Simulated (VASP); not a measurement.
# A single sheet of MgAl2S4: relaxation and electronic structure

Aim: model a single sheet of MgAl2S4 by a slab and find how far its highest filled level lies below the vacuum.

Program: VASP 6.6.1. Level of theory: PBEsol; plane waves and PAW (S, Al, Mg). Results are calculated unless marked as measured.

### Step 1. Starting point

The cell holds 7 atoms: 4 S, 2 Al and 1 Mg. Its edges and angles: a = 3.715 Å, b = 3.715 Å, c = 24.038 Å, α = 90.0°, β = 90.0°, γ = 120.0°. It derives from MgAl2S4. 1 sheet cut from a layered arrangement of the crystal. Vacuum lies along c.

### Step 2. Relaxing the slab

All atoms relax at the fixed cell.

Input file INCAR:

```
SYSTEM = MgAl2S4
PREC = Normal
ENCUT = 300
EDIFF = 1E-05
NELM = 120
ISMEAR = 0
SIGMA = 0.05
LREAL = .FALSE.
ALGO = Fast
GGA = PS
NBANDS = 23
LORBIT = 11
LWAVE = .FALSE.
LCHARG = .FALSE.
KPAR = 4
IBRION = 2
NSW = 40
ISIF = 2
EDIFFG = -0.03
POTIM = 0.4
MAXMIX = 40
IDIPOL = 3
LDIPOL = .TRUE.
DIPOL = 0.5 0.5 0.5
```

Input file POSCAR:

```
MgAl2S4
1.0
    3.7152318600      0.0000000000      0.0000000000
   -1.8576159300      3.2174851720      0.0000000000
    0.0000000000      0.0000000000     24.0383722454
S Al Mg
4 2 1
Direct
    0.6666666670      0.3333333330      0.6879988410
    0.3333333330      0.6666666670      0.5574561320
    0.0000000000      0.0000000000      0.4425438680
    0.6666666670      0.3333333330      0.3120011590
    0.3333333330      0.6666666670      0.6477432610
    0.0000000000      0.0000000000      0.3522567390
    0.6666666670      0.3333333330      0.5000000000
```

Input file KPOINTS:

```
Automatic mesh
0
Gamma
9 9 1
0 0 0
```

PAW data sets: S, Al and Mg (PBE family, release 64).

Command:

```
mpirun -np 4 vasp_std
```

The log of the run:

```text
[banner, memory and clock lines left out]
running    4 mpi-ranks, on    1 nodes
 distrk:  each k-point on    1 cores,    4 groups
 distr:  one band on    1 cores,    1 groups

 POSCAR found type information on POSCAR S AlMg
 POSCAR found :  3 types and       7 ions
|                                                                             |
|               ----> ADVICE to this user running VASP <----                  |
|                                                                             |
|     You enforced a specific xc type in the INCAR file but a different       |
|     [... a line on the potential file left out ...]
|     I HOPE YOU KNOW WHAT YOU ARE DOING!                                     |
|                                                                             |

 LDA part: xc-table for (Slater+PW92), standard interpolation
 POSCAR, INCAR and KPOINTS ok, starting setup
 FFT: planning ... GRIDC
 FFT: planning ... GRID_SOFT
 FFT: planning ... GRID
 WAVECAR not read
 entering main loop
       N       E                     dE             d eps       ncg     rms          rms(c)
DAV:   1     0.158148048914E+03    0.15815E+03   -0.85364E+03   552   0.689E+02
DAV:   2    -0.157710734188E+02   -0.17392E+03   -0.16731E+03   844   0.171E+02
DAV:   3    -0.363561939828E+02   -0.20585E+02   -0.20445E+02   685   0.638E+01
DAV:   4    -0.370097783298E+02   -0.65358E+00   -0.65243E+00   706   0.140E+01
DAV:   5    -0.370344538525E+02   -0.24676E-01   -0.24672E-01   750   0.265E+00    0.105E+01
RMM:   6    -0.357646748938E+02    0.12698E+01   -0.20385E+00   552   0.532E+00    0.693E+00
RMM:   7    -0.356357365723E+02    0.12894E+00   -0.23825E+00   552   0.562E+00    0.251E+00
RMM:   8    -0.355789917858E+02    0.56745E-01   -0.53967E-01   552   0.307E+00    0.690E-01
RMM:   9    -0.355725746602E+02    0.64171E-02   -0.32556E-02   558   0.100E+00    0.195E-01
RMM:  10    -0.355737245026E+02   -0.11498E-02   -0.11826E-02   586   0.440E-01    0.132E-01
RMM:  11    -0.355736740492E+02    0.50453E-04   -0.20438E-03   554   0.238E-01    0.265E-02
RMM:  12    -0.355737490946E+02   -0.75045E-04   -0.52503E-04   668   0.118E-01    0.409E-02
RMM:  13    -0.355738037345E+02   -0.54640E-04   -0.59834E-05   475   0.370E-02    0.131E-02
RMM:  14    -0.355738703694E+02   -0.66635E-04   -0.50320E-05   459   0.262E-02    0.153E-02
RMM:  15    -0.355739261069E+02   -0.55737E-04   -0.17091E-05   375   0.183E-02    0.127E-02
RMM:  16    -0.355739659397E+02   -0.39833E-04   -0.73237E-06   363   0.122E-02    0.488E-03
RMM:  17    -0.355739783276E+02   -0.12388E-04   -0.21012E-06   315   0.631E-03    0.163E-03
RMM:  18    -0.355739838010E+02   -0.54735E-05   -0.18902E-06   315   0.550E-03
   1 F= -.35573984E+02 E0= -.35573984E+02  d E =-.355740E+02
 curvature:   0.00 expect dE= 0.000E+00 dE for cont linesearch  0.000E+00
 trial: gam= 0.00000 g(F)=  0.917E-03 g(S)=  0.000E+00 ort = 0.000E+00 (trialstep = 0.100E+01)
 search vector abs. value=  0.917E-03
 bond charge predicted
       N       E                     dE             d eps       ncg     rms          rms(c)
DAV:   1    -0.355746484279E+02   -0.67010E-03   -0.34207E-02   664   0.846E-01    0.110E-01
RMM:   2    -0.355739005315E+02    0.74790E-03   -0.17447E-03   552   0.223E-01    0.184E-01
RMM:   3    -0.355745627512E+02   -0.66222E-03   -0.52599E-04   553   0.114E-01    0.732E-02
RMM:   4    -0.355747348685E+02   -0.17212E-03   -0.27037E-04   553   0.754E-02    0.279E-02
RMM:   5    -0.355748004535E+02   -0.65585E-04   -0.47659E-05   482   0.374E-02    0.160E-02
RMM:   6    -0.355748062107E+02   -0.57572E-05   -0.14030E-05   366   0.194E-02
   2 F= -.35574806E+02 E0= -.35574806E+02  d E =-.822410E-03
[...]
3 F= -.35576135E+02 E0= -.35576135E+02  d E =-.215141E-02
[...]
4 F= -.35576596E+02 E0= -.35576596E+02  d E =-.461243E-03
[...]
5 F= -.35577806E+02 E0= -.35577806E+02  d E =-.167095E-02
 curvature:  -1.61 expect dE=-0.153E-02 dE for cont linesearch -0.747E-03
 ZBRENT: increasing intervall
 opt :   1.7536  next Energy=   -35.579312 (dE=-0.318E-02)
 bond charge predicted
       N       E                     dE             d eps       ncg     rms          rms(c)
DAV:   1    -0.355783101257E+02   -0.50902E-03   -0.19839E-01   580   0.207E+00    0.249E-01
RMM:   2    -0.355792147984E+02   -0.90467E-03   -0.79656E-03   552   0.521E-01    0.167E-01
RMM:   3    -0.355794481772E+02   -0.23338E-03   -0.12160E-03   574   0.220E-01    0.150E-01
RMM:   4    -0.355794114127E+02    0.36765E-04   -0.45267E-04   599   0.114E-01    0.131E-01
RMM:   5    -0.355793759335E+02    0.35479E-04   -0.19212E-04   585   0.639E-02    0.109E-01
RMM:   6    -0.355793745689E+02    0.13647E-05   -0.68190E-05   506   0.376E-02
   6 F= -.35579375E+02 E0= -.35579375E+02  d E =-.323936E-02
 curvature:  -3.24 expect dE=-0.264E-03 dE for cont linesearch -0.225E-03
 trial: gam=-0.02131 g(F)=  0.816E-04 g(S)=  0.000E+00 ort = 0.762E-03 (trialstep = 0.491E+00)
 search vector abs. value=  0.529E-04
 reached required accuracy - stopping structural energy minimisation
```

The job ended after 32 s (4 MPI ranks of Intel Xeon Platinum 8488C (Sapphire Rapids), shared host; peak memory 0.77 GiB).

The logs omit lines about the potential files and the build; timing stands in the text.

OUTCAR, selected parts (step 2):

```text
ion  position               nearest neighbor table
   1  0.667  0.333  0.688-   5 2.35   5 2.35   5 2.35
   2  0.333  0.667  0.557-   5 2.17   7 2.55   7 2.55   7 2.55
   3  0.000  0.000  0.443-   6 2.17   7 2.55   7 2.55   7 2.55
   4  0.667  0.333  0.312-   6 2.35   6 2.35   6 2.35
   5  0.333  0.667  0.648-   2 2.17   1 2.35   1 2.35   1 2.35
   6  0.000  0.000  0.352-   3 2.17   4 2.35   4 2.35   4 2.35
   7  0.667  0.333  0.500-   2 2.55   3 2.55   2 2.55   3 2.55   3 2.55   2 2.55

  LATTYP: Found a hexagonal cell.
 ALAT       =     3.7152318600
 C/A-ratio  =     6.4702212813

 Subroutine GETGRP returns: Found 12 space group operations
 (whereof  6 operations were pure point group operations)

The static configuration has the point symmetry C_3v.
 The point group associated with its full space group is D_3d.

 Found     12 irreducible k-points:

   k-points           NKPTS =     12   k-points in BZ     NKDIM =     12   number of bands    NBANDS=     23

   dimension x,y,z NGX =    16 NGY =   16 NGZ =  108
   dimension x,y,z NGXF=    32 NGYF=   32 NGZF=  216

   ENCUT  =  300.0 eV  22.05 Ry    4.70 a.u.   5.25  5.25 33.95*2*pi/ulx,y,z

   NELECT =      32.0000    total number of electrons

 k-points in reciprocal lattice and weights: Automatic mesh
   0.00000000  0.00000000  0.00000000       0.012
   0.11111111  0.00000000  0.00000000       0.074
   0.22222222 -0.00000000  0.00000000       0.074
   0.33333333 -0.00000000  0.00000000       0.074
   0.44444444 -0.00000000  0.00000000       0.074
   0.11111111  0.11111111  0.00000000       0.074
   0.22222222  0.11111111  0.00000000       0.148
   0.33333333  0.11111111  0.00000000       0.148
   0.44444444  0.11111111  0.00000000       0.074
   0.22222222  0.22222222  0.00000000       0.074
   0.33333333  0.22222222  0.00000000       0.148
   0.33333333  0.33333333  0.00000000       0.025

 dipolmoment           0.000000      0.000000     -0.000002 electrons x Angstroem

 average (electrostatic) potential at core
       1 -92.2581       2 -90.7410       3 -90.7410       4 -92.2581       5 -81.1105
       6 -81.1105       7 -40.6070

 E-fermi :  -0.5239

 k-point     1 :       0.0000    0.0000    0.0000
  band No.  band energies     occupation
    ...
     12      -2.3045      2.00000
     13      -1.2031      2.00000
     14      -1.2031      2.00000
     15      -0.7724      2.00000
     16      -0.7723      2.00000
     17       1.2682      0.00000
     18       1.5032      0.00000
     19       3.6889      0.00000
     20       4.0101      0.00000
     21       4.0846      0.00000
    ...

 k-point     2 :       0.1111    0.0000    0.0000
  band No.  band energies     occupation
    ...
     12      -2.2975      2.00000
     13      -1.6829      2.00000
     14      -1.3366      2.00000
     15      -1.1880      2.00000
     16      -0.8109      2.00000
     17       1.8690      0.00000
     18       2.0675      0.00000
     19       3.6294      0.00000
     20       3.7237      0.00000
     21       4.1406      0.00000
    ...

 k-point     3 :       0.2222   -0.0000    0.0000
  band No.  band energies     occupation
    ...
     12      -2.6450      2.00000
     13      -2.3358      2.00000
     14      -1.8985      2.00000
     15      -1.6218      2.00000
     16      -0.9443      2.00000
     17       2.1627      0.00000
     18       2.2600      0.00000
     19       3.4839      0.00000
     20       3.8690      0.00000
     21       4.5609      0.00000
    ...

  Total       -1.6884702     -1.6884702     -0.6773899      0.0000000      0.0000000      0.0000000
  in kB       -9.4144826     -9.4144826     -3.7769548      0.0000000      0.0000000      0.0000000
  external PRESSURE =      -7.5353067 kB  Pullay stress =       0.0000000 kB

  energy-cutoff  :      300.00
  volume of cell :      287.35
      direct lattice vectors                 reciprocal lattice vectors
     3.715231860  0.000000000  0.000000000     0.269162205  0.155400872  0.000000000
    -1.857615930  3.217485172  0.000000000     0.000000000  0.310801743  0.000000000
     0.000000000  0.000000000 24.038372245     0.000000000  0.000000000  0.041600155

 POSITION                                       TOTAL-FORCE (eV/Angst)
 -----------------------------------------------------------------------------------
      1.85762      1.07250     16.51116         0.000000      0.000000     -0.018226
     -0.00000      2.14499     13.38383        -0.000000     -0.000000     -0.020336
      3.71523      0.00000     10.65455         0.000000     -0.000000      0.020336
      1.85762      1.07250      7.52722        -0.000000     -0.000000      0.018226
     -0.00000      2.14499     15.55061         0.000000     -0.000000     -0.017638
     -1.85762      3.21749      8.48777        -0.000000      0.000000      0.017638
      1.85762      1.07250     12.01919         0.000000     -0.000000     -0.000000
 -----------------------------------------------------------------------------------
    total drift:                                0.000029     -0.000015      0.000028

  FREE ENERGIE OF THE ION-ELECTRON SYSTEM (eV)
  ---------------------------------------------------
  free  energy   TOTEN  =       -35.5793745689 eV

  energy  without entropy=      -35.5793745689  energy(sigma->0) =      -35.57937457

 reached required accuracy - stopping structural energy minimisation

 vacuum level on the upper side and lower side of the slab         4.276         4.278

 total charge
# of ion       s       p       d       tot
------------------------------------------
    1        1.320   2.427   0.000   3.747
    2        1.312   2.496   0.000   3.807
    3        1.312   2.496   0.000   3.807
    4        1.320   2.427   0.000   3.747
    5        0.375   0.359   0.000   0.734
    6        0.375   0.359   0.000   0.734
    7        0.145   0.144   0.045   0.334
--------------------------------------------------
tot          6.160  10.708   0.045  16.912

[... 3 further parts left out ...]
```

CONTCAR:

```
MgAl2S4
   1.00000000000000
     3.7152318599999998    0.0000000000000000    0.0000000000000000
    -1.8576159299999999    3.2174851719999999    0.0000000000000000
     0.0000000000000000    0.0000000000000000   24.0383722454000015
  S               Al              Mg
     4     2     1
Direct
     0.6666666670000012    0.3333333329999988    0.6868666733613412
     0.3333333329999988    0.6666666670000012    0.5567691907491783
     1.0000000000000000    0.0000000000000000    0.4432308092508217
     0.6666666670000012    0.3333333329999988    0.3131333266386588
     0.3333333329999988    0.6666666670000012    0.6469076187338961
     0.0000000000000000    1.0000000000000000    0.3530923812661039
     0.6666666670000012    0.3333333329999988    0.5000000000000000
```

The gap is read on the k-mesh alone, so it is an upper bound where the band edges lie off the mesh. The PAW data sets were made with PBE, which is usual practice but a small mismatch for other functionals. The run keeps the 12 symmetry operations of its start, so it cannot find a distortion of lower symmetry.

The steps of the relaxation:

```tsv
step	energy less that of the first step (eV)	largest force (eV/Å)
1	0.0000	0.0806
2	-0.0008	0.0635
3	-0.0022	0.1573
4	-0.0026	0.1452
5	-0.0038	0.1029
6	-0.0054	0.0203
```

The atoms that moved most (Å):

```tsv
atom	dx	dy	dz	length
S4	0.000	0.000	0.027	0.027
S1	0.000	0.000	-0.027	0.027
Al5	0.000	0.000	-0.020	0.020
Al6	0.000	0.000	0.020	0.020
S2	0.000	0.000	-0.017	0.017
S3	0.000	0.000	0.017	0.017
```

The relaxed structure:

```xyz
7
Lattice="3.7152 0.0000 0.0000 -1.8576 3.2175 0.0000 0.0000 0.0000 24.0384" Properties=species:S:1:pos:R:3
S     1.8576    1.0725   16.5112
S     0.0000    2.1450   13.3838
S     0.0000    0.0000   10.6545
S     1.8576    1.0725    7.5272
Al    0.0000    2.1450   15.5506
Al    0.0000    0.0000    8.4878
Mg    1.8576    1.0725   12.0192
```

Numbers from this step:

| Property | Result |
| --- | --- |
| electronic cycles | 44 |
| electrons | 32 |
| free energy (TOTEN) | -35.58 eV |
| Fermi energy | -0.5239 eV |
| metallic | no |
| dipole moment | 0, 0, -2.00e-6 e·Å |
| gap on the k-mesh | 2.040 eV |
| least direct gap on the k-mesh | 2.040 eV |

The run ended after 6 ionic steps, 0.005 eV below its first step, once the forces on the free atoms met EDIFFG = -0.03.

[end of part 1 of 2]

[Lines on the potential files, build, host, timing and source positions are cut from VASP's logs without a mark.]

[Logs are printed without paths, hosts, clocks, repeated set-up lines and the standing remarks that a program may print on its own settings, such as how far it seeks lower states.]

[Hosts, paths, dates, database ids (printed as entryN), source tags and the programs' standing remarks are cut or masked in the printed files.]

[Runs that stopped without an error message from VASP are left out.]

[In band tables of VASP the shares of atoms and orbitals are scaled to a sum of 1 inside the atoms' spheres.]
